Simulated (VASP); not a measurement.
**A vacancy on the Ni site in a supercell of NiGe**

How easily does a vacancy on the Ni site form in NiGe? The host is relaxed first, then a supercell is run with and without the defect. The start is a cell from a database of measured crystal structures.

Program: VASP 6.6.1. Level of theory: r2SCAN, spin-polarised from a ferromagnetic start; plane waves and PAW (Ge, Ni), in the first sound run; inputs show where later runs differ. Results are calculated unless marked as measured.

This is a report of a sequence of runs, with most program output left out.

## 1. The host crystal

The structure is orthorhombic, space group Pnma (No. 62). Conventional cell: a = 5.381 Å, b = 3.428 Å, c = 5.811 Å, α = 90.00°, β = 90.00°, γ = 90.00°. Nearest to Ge lie 6 Ni at 2.33 to 2.49 Å. Nearest to Ni lie 6 Ge at 2.33 to 2.49 Å. Farther neighbours are not listed.

## 2. Relaxing the host crystal

The later steps need the crystal at this functional's own lattice; a raised cutoff keeps the stress reliable while the cell changes.

The input, INCAR:

```
SYSTEM = NiGe
PREC = Accurate
ENCUT = 360
EDIFF = 1E-06
NELM = 120
ISMEAR = 0
SIGMA = 0.05
LREAL = .FALSE.
ALGO = Normal
METAGGA = R2SCAN
LASPH = .TRUE.
NBANDS = 43
ISPIN = 2
MAGMOM = 0 0 0 0 1 1 1 1
LMAXMIX = 4
LORBIT = 11
LWAVE = .FALSE.
LCHARG = .FALSE.
KPAR = 4
IBRION = 2
NSW = 40
ISIF = 3
EDIFFG = -0.02
POTIM = 0.4
```

The input, POSCAR:

```
NiGe
1.0
    5.3810000000      0.0000000000      0.0000000000
    0.0000000000      3.4280000000      0.0000000000
    0.0000000000      0.0000000000      5.8110000000
Ge Ni
4 4
Direct
    0.3120000000      0.7500000000      0.9170000000
    0.6880000000      0.2500000000      0.0830000000
    0.1880000000      0.2500000000      0.4170000000
    0.8120000000      0.7500000000      0.5830000000
    0.4950000000      0.7500000000      0.3100000000
    0.5050000000      0.2500000000      0.6900000000
    0.0050000000      0.2500000000      0.8100000000
    0.9950000000      0.7500000000      0.1900000000
```

The input, KPOINTS:

```
Automatic mesh
0
Gamma
4 6 4
0 0 0
```

Potentials, in the order of the species: Ge and Ni (PBE family, release 64).

Launch:

```console
$ mpirun -np 4 vasp_std
```

Elapsed: 6.5 min, on 4 MPI ranks of Intel Xeon 6975P-C (Granite Rapids), shared host; peak memory 1.2 GiB.

The moments of the start collapse, so the state is non-magnetic; other starts or orders were not tried. The k-mesh is coarse for a metal. The PAW data sets were made with PBE, which is usual practice but a small mismatch for other functionals. The data set Ge keeps the semicore shell frozen, which is cheaper and a little less accurate. The run keeps the 8 symmetry operations of its start, so it cannot find a distortion of lower symmetry.

The steps of the relaxation:

```csv
step,energy less that of the first step (eV),largest force (eV/Å),pressure (GPa),volume (Å³)
1,0.0000,0.1136,-1.90,107.19
2,-0.0095,0.0631,1.09,105.23
3,-0.0107,0.0765,0.29,105.73
4,-0.0132,0.0492,0.24,105.80
5,-0.0136,0.1018,-0.06,106.03
6,-0.0149,0.0560,0.14,105.92
7,-0.0149,0.0597,0.01,105.93
8,-0.0156,0.0398,0.02,105.98
9,-0.0160,0.0346,-0.03,106.06
10,-0.0160,0.0305,-0.01,106.04
11,-0.0163,0.0151,0.01,106.03
```

```csv
"conventional cell, symmetrised",before,after,change
a (Å),5.381,5.387,+0.1 %
b (Å),3.428,3.379,-1.4 %
c (Å),5.811,5.824,+0.2 %
volume (Å³/atom),13.40,13.25,-1.1 %
```

The atoms that moved most (Å, as changes of fractional coordinates times the final cell):

```csv
atom,dx,dy,dz,length
Ge4,-0.014,0.000,0.003,0.014
Ge2,0.014,0.000,0.003,0.014
Ge3,0.014,0.000,-0.003,0.014
Ge1,-0.014,0.000,-0.003,0.014
Ni7,-0.008,0.000,-0.007,0.010
Ni6,-0.008,0.000,0.007,0.010
Ni5,0.008,0.000,-0.007,0.010
Ni8,0.008,0.000,0.007,0.010
```

The relaxed structure:

```
Ge Ni
1.0
     5.38731    0.00000    0.00000
     0.00000    3.37901    0.00000
     0.00000    0.00000    5.82438
Ge Ni
4 4
Direct
  0.30947 0.75000 0.91655
  0.69053 0.25000 0.08345
  0.19053 0.25000 0.41655
  0.80947 0.75000 0.58345
  0.49643 0.75000 0.30887
  0.50357 0.25000 0.69113
  0.00357 0.25000 0.80887
  0.99643 0.75000 0.19113
```

Numbers from this step:

```yaml
electronic_cycles: 82
electrons: 56
free_energy_toten: -105.4646 eV
energy_at_zero_smearing: -105.4645 eV
fermi_energy: 7.939 eV
metallic: yes
```

The spin moment in the PAW sphere vanishes on all atoms.

The run ended after 11 ionic steps, 0.016 eV below its first step, once forces and stress met EDIFFG = -0.02.

## 3. The perfect supercell

System of this step: NiGe. The structure is orthorhombic, space group Pnma (No. 62). The conventional cell has a = 5.387 Å, b = 3.379 Å, c = 5.824 Å, α = 90.00°, β = 90.00°, γ = 90.00°. Nearest to Ge lie 6 Ni at 2.32 to 2.50 Å. Nearest to Ni lie 6 Ge at 2.32 to 2.50 Å. Farther neighbours are not listed.

The same cell, mesh and cutoff without the defect give the energy to subtract and, in a gapped host, the band edges to count from, so that most errors cancel.

The input, INCAR:

```
SYSTEM = NiGe
PREC = Normal
ENCUT = 300
EDIFF = 1E-05
NELM = 120
ISMEAR = 1
SIGMA = 0.2
LREAL = Auto
ALGO = Normal
METAGGA = R2SCAN
LASPH = .TRUE.
NBANDS = 136
ISPIN = 2
MAGMOM = 0 0 0 0 0 0 0 0 0 0 0 0 0 0 0 0 1 1 1 1 1 1 1 1 1 1 1 1 1 1 1 1
LMAXMIX = 4
LORBIT = 11
LWAVE = .FALSE.
LCHARG = .FALSE.
KPAR = 4
```

The input, POSCAR:

```
NiGe
1.0
   -5.3873142646      3.3790111528      5.8243788237
    5.3873142646     -3.3790111528      5.8243788237
    5.3873142646      3.3790111528     -5.8243788237
Ge Ni
16 16
Direct
    0.8332732723      0.6130089147      0.5297356423
    0.3332732723      0.1130089147      0.5297356423
    0.3332732723      0.6130089147      0.0297356423
    0.8332732723      0.1130089146      0.0297356423
    0.1667267277      0.3869910854      0.4702643576
    0.6667267277      0.8869910854      0.4702643576
    0.6667267277      0.3869910854      0.9702643576
    0.1667267277      0.8869910854      0.9702643577
    0.3332732723      0.3035376300      0.2202643576
    0.8332732723      0.8035376300      0.2202643576
    0.8332732723      0.3035376300      0.7202643576
    0.3332732723      0.8035376300      0.7202643576
    0.6667267277      0.6964623700      0.7797356423
    0.1667267277      0.1964623701      0.7797356423
    0.1667267277      0.6964623700      0.2797356424
    0.6667267277      0.1964623701      0.2797356424
    0.5294335742      0.4026463575      0.6232127832
    0.0294335742      0.9026463574      0.6232127832
    0.0294335742      0.4026463575      0.1232127833
    0.5294335742      0.9026463574      0.1232127833
    0.4705664258      0.5973536425      0.3767872167
    0.9705664258      0.0973536426      0.3767872167
    0.9705664258      0.5973536426      0.8767872168
    0.4705664258      0.0973536426      0.8767872168
    0.5294335742      0.4062207910      0.1267872167
    0.0294335742      0.9062207910      0.1267872167
    0.0294335742      0.4062207909      0.6267872167
    0.5294335742      0.9062207910      0.6267872167
    0.4705664258      0.5937792090      0.8732127832
    0.9705664258      0.0937792091      0.8732127832
    0.9705664258      0.5937792090      0.3732127833
    0.4705664258      0.0937792091      0.3732127833
```

The input, KPOINTS:

```
Automatic mesh
0
Gamma
4 4 4
0 0 0
```

Launch:

```console
$ mpirun -np 4 vasp_std
```

Run time: 8 min. Hardware: 4 MPI ranks; peak memory 2.9 GiB; 26 min of CPU time.

Numbers from this step:

```yaml
electronic_cycles: 16
electrons: 224
free_energy_toten: -421.5790 eV
energy_at_zero_smearing: -421.5862 eV
fermi_energy: 7.930 eV
moment_of_the_cell_from_the_last_line_of_the_log: 0 μB
```

The spin moment in the PAW sphere vanishes on all atoms.

The host is treated as a metal, as its relaxation found a gap under 0.3 eV or none, and only the neutral defect is run.

## 4. Reference Ni

This step: r2SCAN, spin-polarised from a ferromagnetic start (one magnetic atom a cell); plane waves and PAW (Ni) (VASP 6.6.1).

System of this step: Ni. It takes space group Fm-3m (No. 225, cubic). Conventional cell: a = 3.520 Å, b = 3.520 Å, c = 3.520 Å, α = 90.00°, β = 90.00°, γ = 90.00°. Ni has 12 Ni at 2.49 Å nearest.

The reference for Ni is its crystal, relaxed at the cutoff of the large cell.

The input, INCAR:

```
SYSTEM = Ni
PREC = Normal
ENCUT = 300
EDIFF = 1E-05
NELM = 120
ISMEAR = 1
SIGMA = 0.1
LREAL = Auto
ALGO = Normal
METAGGA = R2SCAN
LASPH = .TRUE.
NBANDS = 12
ISPIN = 2
MAGMOM = 0.7
LMAXMIX = 4
LORBIT = 11
LWAVE = .FALSE.
LCHARG = .FALSE.
KPAR = 4
IBRION = 2
NSW = 25
ISIF = 3
EDIFFG = -0.02
POTIM = 0.4
```

The input, POSCAR:

```
Ni
1.0
    0.0000000000      1.7600000000      1.7600000000
    1.7600000000      0.0000000000      1.7600000000
    1.7600000000      1.7600000000      0.0000000000
Ni
1
Direct
    0.0000000000      0.0000000000      0.0000000000
```

The input, KPOINTS:

```
Automatic mesh
0
Gamma
13 13 13
0 0 0
```

Potentials, in the order of the species: Ni (PBE family, release 64).

Launch:

```console
$ mpirun -np 4 vasp_std
```

The job ended after 20 s (4 MPI ranks; peak memory 0.41 GiB; 62 s of CPU time).

The cell holds one magnetic atom, so no antiferromagnetic order fits into it. SCAN-type functionals tend to overstate the moments of itinerant magnets. The run keeps the 48 symmetry operations of its start, so it cannot find a distortion of lower symmetry.

The steps of the relaxation:

```csv
step,energy less that of the first step (eV),largest force (eV/Å),pressure (GPa),volume (Å³)
1,0.0000,0.0000,-5.68,10.90
2,-0.0097,0.0000,1.00,10.42
3,-0.0100,0.0000,0.50,10.46
4,-0.0101,0.0000,-1.13,10.50
5,-0.0100,0.0000,1.02,10.47
6,-0.0101,0.0000,-0.27,10.49
```

```csv
"conventional cell, symmetrised",before,after,change
a (Å),3.520,3.474,-1.3 %
b (Å),3.520,3.474,-1.3 %
c (Å),3.520,3.474,-1.3 %
volume (Å³/atom),10.90,10.49,-3.8 %
```

The relaxed structure:

```xyz
1
Lattice="0.0000 1.7372 1.7372 1.7372 0.0000 1.7372 1.7372 1.7372 0.0000" Properties=species:S:1:pos:R:3 pbc="T T T"
Ni    0.0000    0.0000    0.0000
```

This step gave:

| Item | Value |
| --- | --- |
| electronic cycles | 37 |
| electrons | 10 |
| free energy (TOTEN) | -11.94 eV |
| Fermi energy | 9.873 eV |
| moment of the cell, from the last line of the log | 0.6655 μB |

Spin moment in the PAW sphere by atom:

```csv
atom,spin moment in the PAW sphere (μB)
Ni1,0.684
```

The run ended after 6 ionic steps, 0.010 eV below its first step, once forces and stress met EDIFFG = -0.02.

Energy at zero smearing: -11.94307 eV.

## 5. Reference Ge

This step: r2SCAN; plane waves and PAW (Ge) (VASP 6.6.1).

System of this step: Ge. The structure is cubic, space group Fd-3m (No. 227). The conventional cell has a = 5.660 Å, b = 5.660 Å, c = 5.660 Å, α = 90.00°, β = 90.00°, γ = 90.00°. Ge has 4 Ge at 2.45 Å nearest.

Ge is not exchanged here; its energy serves the host's formation enthalpy.

The input, INCAR:

```
SYSTEM = Ge
PREC = Normal
ENCUT = 300
EDIFF = 1E-05
NELM = 120
ISMEAR = 0
SIGMA = 0.1
LREAL = Auto
ALGO = Normal
METAGGA = R2SCAN
LASPH = .TRUE.
NBANDS = 10
LORBIT = 11
LWAVE = .FALSE.
LCHARG = .FALSE.
KPAR = 4
IBRION = 2
NSW = 25
ISIF = 3
EDIFFG = -0.02
POTIM = 0.4
```

The input, POSCAR:

```
Ge
1.0
    0.0000000000      2.8300000000      2.8300000000
    2.8300000000      0.0000000000      2.8300000000
    2.8300000000      2.8300000000      0.0000000000
Ge
2
Direct
    0.0000000000      0.0000000000      0.0000000000
    0.2500000000      0.2500000000      0.2500000000
```

The input, KPOINTS:

```
Automatic mesh
0
Gamma
8 8 8
0 0 0
```

The projector-augmented-wave data sets are Ge (PBE family, release 64).

Launch:

```console
$ mpirun -np 4 vasp_std
```

The job ended after 11 s (4 MPI ranks; peak memory 0.44 GiB; 35 s of CPU time).

The gap is read on the k-mesh alone, so it is an upper bound where the band edges lie off the mesh.

Relaxation path:

```csv
step,energy less that of the first step (eV),largest force (eV/Å),pressure (GPa),volume (Å³)
1,0.0000,0.0000,0.79,45.33
2,-0.0009,0.0000,-0.29,45.92
3,-0.0010,0.0000,-0.12,45.75
```

```csv
"conventional cell, symmetrised",before,after,change
a (Å),5.660,5.677,+0.3 %
b (Å),5.660,5.677,+0.3 %
c (Å),5.660,5.677,+0.3 %
volume (Å³/atom),22.67,22.88,+0.9 %
```

Final coordinates:

```cif
data_structure
_symmetry_space_group_name_H-M 'P 1'
_symmetry_Int_Tables_number 1
_cell_length_a 4.0145
_cell_length_b 4.0145
_cell_length_c 4.0145
_cell_angle_alpha 60.000
_cell_angle_beta 60.000
_cell_angle_gamma 60.000
_cell_volume 45.75
loop_
_atom_site_label
_atom_site_type_symbol
_atom_site_fract_x
_atom_site_fract_y
_atom_site_fract_z
_atom_site_occupancy
Ge1 Ge 0.00000 0.00000 0.00000 1
Ge2 Ge 0.25000 0.25000 0.25000 1
```

This step gave:

| Item | Value |
| --- | --- |
| electronic cycles | 16 |
| electrons | 8 |
| free energy (TOTEN) | -27.71 eV |
| Fermi energy | 3.667 eV |
| metallic | no |
| gap on the k-mesh | 0.3854 eV |
| least direct gap on the k-mesh | 0.3854 eV |

The run ended after 3 ionic steps, 0.001 eV below its first step, once forces and stress met EDIFFG = -0.02.

Energy at zero smearing: -27.71492 eV.

## 6. Relaxing the defect

This step: r2SCAN, spin-polarised from a ferromagnetic start; plane waves and PAW (Ge, Ni) (VASP 6.6.1).

System of this step: Ni15Ge16. The cell holds 31 atoms: 16 Ge and 15 Ni. Its edges and angles: a = 8.623 Å, b = 8.623 Å, c = 8.623 Å, α = 102.7°, β = 133.9°, γ = 95.0°. It derives from NiGe. Nearest the centre at fractional (0.529, 0.403, 0.623): Ge13 at 2.32 Å, Ge5 at 2.38 Å, Ge7 at 2.38 Å, Ge9 at 2.44 Å, Ge11 at 2.44 Å, Ge2 at 2.50 Å, Ni28 at 2.78 Å, Ni31 at 2.78 Å.

The host is treated as a metal, since its gap is under 0.3 eV or closed. The run keeps 2 symmetry operations, which cuts the number of k-points but bars distortions that break them. The atoms relax at the host's fixed cell.

The input, INCAR:

```
SYSTEM = Ni15Ge16
PREC = Normal
ENCUT = 300
EDIFF = 1E-05
NELM = 120
ISMEAR = 1
SIGMA = 0.2
LREAL = Auto
ALGO = Normal
METAGGA = R2SCAN
LASPH = .TRUE.
NBANDS = 128
ISPIN = 2
MAGMOM = 0 0 0 0 0 0 0 0 0 0 0 0 0 0 0 0 1 1 1 1 1 1 1 1 1 1 1 1 1 1 1
LMAXMIX = 4
LORBIT = 11
LWAVE = .FALSE.
LCHARG = .TRUE.
KPAR = 4
IBRION = 2
NSW = 50
ISIF = 2
EDIFFG = -0.03
POTIM = 0.4
MAXMIX = 40
ISYM = 2
```

The input, POSCAR:

```
Ni15Ge16
1.0
   -5.3873142646      3.3790111528      5.8243788237
    5.3873142646     -3.3790111528      5.8243788237
    5.3873142646      3.3790111528     -5.8243788237
Ge Ni
16 15
Direct
    0.8332732700      0.6130089100      0.5297356400
    0.3332732700      0.1130089100      0.5297356400
    0.3332732700      0.6130089100      0.0297356400
    0.8332732700      0.1130089100      0.0297356400
    0.1667267300      0.3869910900      0.4702643600
    0.6667267300      0.8869910900      0.4702643600
    0.6667267300      0.3869910900      0.9702643600
    0.1667267300      0.8869910900      0.9702643600
    0.3332732700      0.3035376300      0.2202643600
    0.8332732700      0.8035376300      0.2202643600
    0.8332732700      0.3035376300      0.7202643600
    0.3332732700      0.8035376300      0.7202643600
    0.6667267300      0.6964623700      0.7797356400
    0.1667267300      0.1964623700      0.7797356400
    0.1667267300      0.6964623700      0.2797356400
    0.6667267300      0.1964623700      0.2797356400
    0.0294335700      0.9026463600      0.6232127800
    0.0294335700      0.4026463600      0.1232127800
    0.5294335700      0.9026463600      0.1232127800
    0.4705664300      0.5973536400      0.3767872200
    0.9705664300      0.0973536400      0.3767872200
    0.9705664300      0.5973536400      0.8767872200
    0.4705664300      0.0973536400      0.8767872200
    0.5294335700      0.4062207900      0.1267872200
    0.0294335700      0.9062207900      0.1267872200
    0.0294335700      0.4062207900      0.6267872200
    0.5294335700      0.9062207900      0.6267872200
    0.4705664300      0.5937792100      0.8732127800
    0.9705664300      0.0937792100      0.8732127800
    0.9705664300      0.5937792100      0.3732127800
    0.4705664300      0.0937792100      0.3732127800
```

The input, KPOINTS:

```
Automatic mesh
0
Gamma
4 4 4
0 0 0
```

The projector-augmented-wave data sets are Ge and Ni (PBE family, release 64).

Launch:

```console
$ mpirun -np 4 vasp_std
```

It took 48 min on 4 MPI ranks; peak memory 3.5 GiB; 2.6 h of CPU time.

The run keeps the 2 symmetry operations of its start, so it cannot find a distortion of lower symmetry.

Step by step:

```csv
step,energy less that of the first step (eV),largest force (eV/Å)
1,0.0000,0.8383
2,-0.0668,0.6186
3,-0.1314,0.2235
4,-0.1513,0.1205
5,-0.1614,0.1975
6,-0.1734,0.1189
7,-0.1758,0.0935
8,-0.1807,0.0786
9,-0.1830,0.0813
10,-0.1851,0.0389
11,-0.1851,0.0390
12,-0.1860,0.0255
```

The atoms that moved most (Å):

```csv
atom,dx,dy,dz,length
Ge13,-0.153,0.000,-0.106,0.186
Ge11,0.066,-0.021,-0.036,0.078
Ge9,0.066,0.021,-0.036,0.078
Ge14,0.062,0.000,-0.044,0.076
Ge2,-0.034,0.000,0.064,0.073
Ni23,0.013,-0.068,0.010,0.070
Ni21,0.013,0.068,0.010,0.070
Ge5,0.001,0.058,0.020,0.062
```

The relaxed structure:

```cif
data_structure
_symmetry_space_group_name_H-M 'P 1'
_symmetry_Int_Tables_number 1
_cell_length_a 8.6235
_cell_length_b 8.6235
_cell_length_c 8.6235
_cell_angle_alpha 102.676
_cell_angle_beta 133.862
_cell_angle_gamma 95.028
_cell_volume 424.10
loop_
_atom_site_label
_atom_site_type_symbol
_atom_site_fract_x
_atom_site_fract_y
_atom_site_fract_z
_atom_site_occupancy
Ge1 Ge 0.83238 0.61338 0.53100 1
Ge2 Ge 0.33880 0.11539 0.52659 1
Ge3 Ge 0.33632 0.61458 0.02825 1
Ge4 Ge 0.82843 0.10830 0.02987 1
Ge5 Ge 0.17711 0.38879 0.47898 1
Ge6 Ge 0.66714 0.88766 0.47031 1
Ge7 Ge 0.65981 0.38879 0.96168 1
Ge8 Ge 0.16735 0.88766 0.97052 1
Ge9 Ge 0.33333 0.30663 0.22951 1
Ge10 Ge 0.83581 0.80546 0.22147 1
Ge11 Ge 0.82712 0.30663 0.72330 1
Ge12 Ge 0.33399 0.80546 0.71964 1
Ge13 Ge 0.65763 0.67317 0.76555 1
Ge14 Ge 0.16299 0.19846 0.78547 1
Ge15 Ge 0.16568 0.69592 0.28024 1
Ge16 Ge 0.67085 0.19753 0.27668 1
Ni17 Ni 0.02951 0.90177 0.62226 1
Ni18 Ni 0.02551 0.40008 0.12457 1
Ni19 Ni 0.53072 0.90417 0.12345 1
Ni20 Ni 0.46621 0.59984 0.37041 1
Ni21 Ni 0.98151 0.09940 0.38815 1
Ni22 Ni 0.97943 0.59984 0.88363 1
Ni23 Ni 0.46126 0.09940 0.86789 1
Ni24 Ni 0.53177 0.40786 0.13005 1
Ni25 Ni 0.02240 0.90293 0.11987 1
Ni26 Ni 0.02781 0.40786 0.62609 1
Ni27 Ni 0.53306 0.90293 0.63053 1
Ni28 Ni 0.47375 0.59560 0.87184 1
Ni29 Ni 0.96862 0.09253 0.87391 1
Ni30 Ni 0.96932 0.59194 0.37262 1
Ni31 Ni 0.47494 0.09741 0.37246 1
```

Numbers from this step:

```
electronic cycles       : 75
electrons               : 214
free energy (TOTEN)     : -408.3431 eV
energy at zero smearing : -408.3411 eV
Fermi energy            : 7.517 eV
metallic                : yes
```

The spin moment in the PAW sphere vanishes on all atoms.

Valence density in the ac plane at fractional y = 0.403, through the centre, with atoms of Ge and Ni within 0.45 Å of it. It is the smooth field of the valence electrons, not physical close to the nuclei.

Ten steps, logarithmic in the rise over the least value, from '_' (0 e/Å³) to '@' (11 e/Å³), each cell a mean:
```
::::..........::::----::::----..__::----::------
::::........::::::::::::::--::..::--::::::::----
::::......::::::....::::----::::--::::::::------
::::::::::::::......::::------::::....::--------
::::::::::::........::::::::::::....::::--------
::--====--::......::::::::::........::--------::
==**##++--::::::::::::............::::--------::
##@@%%**--::::::::::........__....::::----::--==
@@@@%%==--------::::....______....::::::::::==##
@@%%++----------::::....____........::::::--**@@
##++------::::--::....____..............::--**%%
==------..__::::::....................::::--++++
::----..__::--::......................::::------
::--::::::--::::....::::::..........::::::::::::
::----------::..::::::::::::......::::::::..::::
::--------::::::::------::::::::::::::........::
::--------::::----------::::::::::::::........::
::--====--::------------::--====--::........::::
==**##**----------------==**##**--::::..::::::::
##@@%%**--::------::--==##@@%%**--::::::::::::==
@@@@%%==::::::::::::==##@@@@%%==--::::::::--==##
@@%%++::::....::::--++%%@@%%++--------------**%%
##++::..........::--**%%##++------::------==**%%
==::..........::::--++++==------....--------++++
```
Columns run along a (8.6 Å), rows up along c (8.6 Å). Atoms in or near the plane, at fractional coordinates: Ge at (0.18, 0.48), Ge at (0.66, 0.96), Ni at (0.03, 0.12), Ni at (0.53, 0.13), Ni at (0.03, 0.63).

The run ended after 12 ionic steps, 0.186 eV below its first step, once the forces on the free atoms met EDIFFG = -0.03.

The 6 first neighbours (Ge) lie 2.41 Å from the site on average (2.32 to 2.50) in the perfect crystal and 2.33 Å on average after the relaxation (-3.2 %, spread from 2.14 to 2.45 Å).

## 7. Putting the energies together

This step: point defect, r2SCAN; plane waves and PAW (VASP 6.6.1).

Derived from the runs above.

Numbers from this step:

| Item | Value |
| --- | --- |
| formation energy of the neutral defect | 1.302 eV |
| host formation enthalpy | -0.2743 eV/atom |

Formation energy:

```csv
formation energy (eV),largest move (Å)
1.302,0.186
```

The formation energy is the energy of the relaxed defect cell less that of the perfect cell, with each removed atom booked to its reference and each added atom taken from it.

References, in eV an atom: Ni -11.943 (crystal Fm-3m) and Ge -13.857 (crystal Fd-3m). They were run at the supercell's cutoff and functional, without U, and count both elements from their own phases.

## 8. What came out

```
formation energy at charge 0 : 1.302 eV
host formation enthalpy      : -0.274 eV/atom
```

A vacancy on the Ni site costs 1.30 eV, with every exchanged atom at the energy of its element. The 6 first neighbours (Ge) lie 2.41 Å from the site on average (2.32 to 2.50) in the perfect crystal and 2.33 Å on average after the relaxation (-3.2 %, spread from 2.14 to 2.45 Å). With metallic smearing the value can move by tenths of an eV with the k mesh. The supercell of 32 atoms is small, so interactions between images remain.

[Lines on the potential files, build, host, timing and source positions are cut from VASP's logs without a mark.]

[Logs are printed without paths, hosts, clocks, repeated set-up lines and the standing remarks that a program may print on its own settings, such as how far it seeks lower states.]

[Hosts, paths, dates, database ids (printed as entryN), source tags and the programs' standing remarks are cut or masked in the printed files.]

[Runs that stopped without an error message from VASP are left out.]

[In band tables of VASP the shares of atoms and orbitals are scaled to a sum of 1 inside the atoms' spheres.]
